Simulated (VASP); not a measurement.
# BaTiO3 (R3m) in VASP: a series of runs, part 2 of 2

VASP 6.6.1. Earlier steps stand in the parts before.

## 3. Relaxation of the atoms, PBEsol (strain zz of -0.005)

File INCAR:

```
SYSTEM = BaTiO3
PREC = Accurate ; ENCUT = 520
EDIFF = 1E-6 ; ISMEAR = 0
SIGMA = 0.01 ; LREAL = .FALSE.
LASPH = .TRUE. ; NELM = 60
ALGO = Normal ; ISIF = 2
LWAVE = .FALSE. ; LCHARG = .FALSE.
GGA = PS ; IBRION = 2
NSW = 50 ; EDIFFG = -0.002
```

File KPOINTS:

```
regular mesh
0
G
  6 6 6
  0 0 0
```

File POSCAR:

```
BaTiO3
1.0
    2.8172912204      1.6265638445      2.2967904468
   -2.8172912204      1.6265638445      2.2967904468
    0.0000000000     -3.2531276890      2.2967904468
Ba Ti O
1 1 3
Direct
   -0.0023408898     -0.0023408898     -0.0023408898
    0.4866226436      0.4866226436      0.4866226436
    0.5095607717      0.5095607717      0.0157967029
    0.0157967029      0.5095607717      0.5095607717
    0.5095607717      0.0157967029      0.5095607717
```

Potentials or basis: VASP PAW PBE potentials, release 64 (Ba_sv, Ti_sv, O).

On the command line:

```
$ cat potpaw_PBE.64/Ba_sv/POTCAR potpaw_PBE.64/Ti_sv/POTCAR potpaw_PBE.64/O/POTCAR > POTCAR
$ mpirun -np 1 vasp_std > vasp.out
```

OUTCAR:

```text
SYSTEM = BaTiO3
   PREC = Accurate
   ENCUT = 520
   EDIFF = 1E-6
   ISMEAR = 0
   LREAL = .FALSE.
   LASPH = .TRUE.
   NELM = 60
   ISIF = 2
   GGA = PS
   IBRION = 2
   NSW = 50
   EDIFFG = -0.002

 ion  position               nearest neighbor table
   1  0.998  0.998  0.998-   4 2.75   5 2.75   3 2.75   3 2.82   3 2.82   5 2.82   4 2.82   4 2.82
                             5 2.82   4 2.88   5 2.88   3 2.88   2 3.37   2 3.43   2 3.43   2 3.43
   2  0.487  0.487  0.487-   4 1.88   5 1.88   3 1.88   5 2.11   4 2.11   3 2.11   1 3.37   1 3.43
                             1 3.43   1 3.43   1 3.48   1 3.48   1 3.48   1 3.52
   3  0.510  0.510  0.016-   2 1.88   2 2.11   1 2.75   1 2.82   1 2.82   1 2.88
   4  0.016  0.510  0.510-   2 1.88   2 2.11   1 2.75   1 2.82   1 2.82   1 2.88
   5  0.510  0.016  0.510-   2 1.88   2 2.11   1 2.75   1 2.82   1 2.82   1 2.88

  LATTYP: Found a trigonal (rhomboedric) cell.
 ALAT       =     3.9822212542
 COS(alpha) =    -0.0010198913

  Lattice vectors:

 A1 = (   2.8172912204,   1.6265638445,   2.2967904468)
 A2 = (  -2.8172912204,   1.6265638445,   2.2967904468)
 A3 = (   0.0000000000,  -3.2531276890,   2.2967904468)

Analysis of symmetry for initial positions (statically):
=====================================================================
 Subroutine PRICEL returns:
 Original cell was already a primitive cell.

 Routine SETGRP: Setting up the symmetry group for a
 trigonal (rhombohedral) supercell.
[... 183 lines left out ...]
  Total        0.9617749      0.9617749      1.4049908     -0.0000000      0.0000000     -0.0000000
  in kB       24.4010509     24.4010509     35.6458190     -0.0000000      0.0000000     -0.0000000
  external PRESSURE =      28.1493070 kB  Pullay stress =       0.0000000 kB
[... 299 lines left out ...]
--------------------------------------- Ionic step        9  -------------------------------------------

 number of electron      40.0000011 magnetization

 Free energy of the ion-electron system (eV)
  ---------------------------------------------------
  ext. energy  EPLUGINS =         0.00000000
  ---------------------------------------------------
  free energy    TOTEN  =       -41.99934016 eV

  energy without entropy =      -41.99934016  energy(sigma->0) =      -41.99934016

 E-fermi :   3.8428     XC(G=0): -11.5877

 val. band max:        3.7765108423   @ k =   0.5000   0.5000   0.5000
 cond. band min:       5.9273098398   @ k =   0.0000   0.0000   0.0000
 fundamental gap:      2.1507989975
 Fermi energy:         3.8427938201

 k-point     1 :       0.0000    0.0000    0.0000
  band No.  band energies     occupation
      1     -52.3147      2.00000
      2     -28.6763      2.00000
      3     -28.6763      2.00000
      4     -28.6752      2.00000
      5     -20.9430      2.00000
      6     -13.0368      2.00000
[... 637 lines left out ...]
     23       7.8405      0.00000
     24       9.6148      0.00000

 [... further k-points ...]

------------------------ aborting loop because EDIFF is reached ----------------------------------------

  FORCE on cell =-STRESS in cart. coord.  units (eV):
  Direction    XX          YY          ZZ          XY          YZ          ZX
  --------------------------------------------------------------------------------------
  -------------------------------------------------------------------------------------
  Total        0.7427280      0.7427280      1.1242702      0.0000000      0.0000000      0.0000000
  in kB       18.8436439     18.8436439     28.5236970      0.0000000      0.0000000      0.0000000
  external PRESSURE =      22.0703283 kB  Pullay stress =       0.0000000 kB
[... 20 lines left out ...]
  FREE ENERGIE OF THE ION-ELECTRON SYSTEM (eV)
  ---------------------------------------------------
  free  energy   TOTEN  =       -41.9993401608 eV

  energy  without entropy=      -41.9993401608  energy(sigma->0) =      -41.99934016

 reached required accuracy - stopping structural energy minimisation
```

OSZICAR:

```text
N       E                     dE             d eps       ncg     rms          rms(c)
DAV:   1     0.463015464118E+03    0.46302E+03   -0.21679E+04  1536   0.182E+03
DAV:   2    -0.345362331700E+01   -0.46647E+03   -0.45830E+03  1896   0.493E+02
DAV:   3    -0.498468393868E+02   -0.46393E+02   -0.45690E+02  2232   0.148E+02
[... 56 lines left out ...]
DAV:   3    -0.419993395735E+02   -0.85616E-07   -0.24331E-06  1568   0.107E-02
   8 F= -.41999340E+02 E0= -.41999340E+02  d E =-.678322E-05
       N       E                     dE             d eps       ncg     rms          rms(c)
DAV:   1    -0.419993395214E+02   -0.33564E-07   -0.29084E-04  1784   0.165E-01    0.335E-03
DAV:   2    -0.419993401608E+02   -0.63939E-06   -0.80515E-06  1560   0.231E-02
   9 F= -.41999340E+02 E0= -.41999340E+02  d E =-.737056E-05
```

Wall time 80 s (1 thread of Intel Xeon 6975P-C (Granite Rapids), shared host); peak memory 0.2 GiB.

What came out:

- Free energy: -41.9993 eV
- Energy gained by relaxing: 0.3 meV/atom
- Ionic steps: 9
- Pressure after relaxing: 2.2 GPa
- Band gap on the k mesh: 2.15 eV, indirect (least direct gap 2.47 eV)

The path:
```tsv
step	energy change (eV)	largest force (eV/Å)	pressure (GPa)
1	0.0000	0.1093	2.81
2	-0.0010	0.0596	2.55
3	-0.0014	0.0365	2.29
4	-0.0014	0.0355	2.22
5	-0.0017	0.0179	2.22
6	-0.0017	0.0080	2.22
7	-0.0017	0.0093	2.22
8	-0.0017	0.0028	2.21
9	-0.0017	0.0012	2.21
```

Final structure:
```
Ba Ti O
1.0
     2.81729    1.62656    2.29679
    -2.81729    1.62656    2.29679
     0.00000   -3.25313    2.29679
Ba Ti O
1 1 3
Direct
  0.99911 0.99911 0.99911
  0.48866 0.48866 0.48866
  0.50861 0.50861 0.01422
  0.01422 0.50861 0.50861
  0.50861 0.01422 0.50861
```

Caveat: the cell differs from its parent crystal (strain zz of -0.005); the PAW data sets were made with another functional, which shifts forces and pressure a little; spin-orbit coupling is left out, which moves the levels of the heavy elements. A k mesh can miss the band edges.
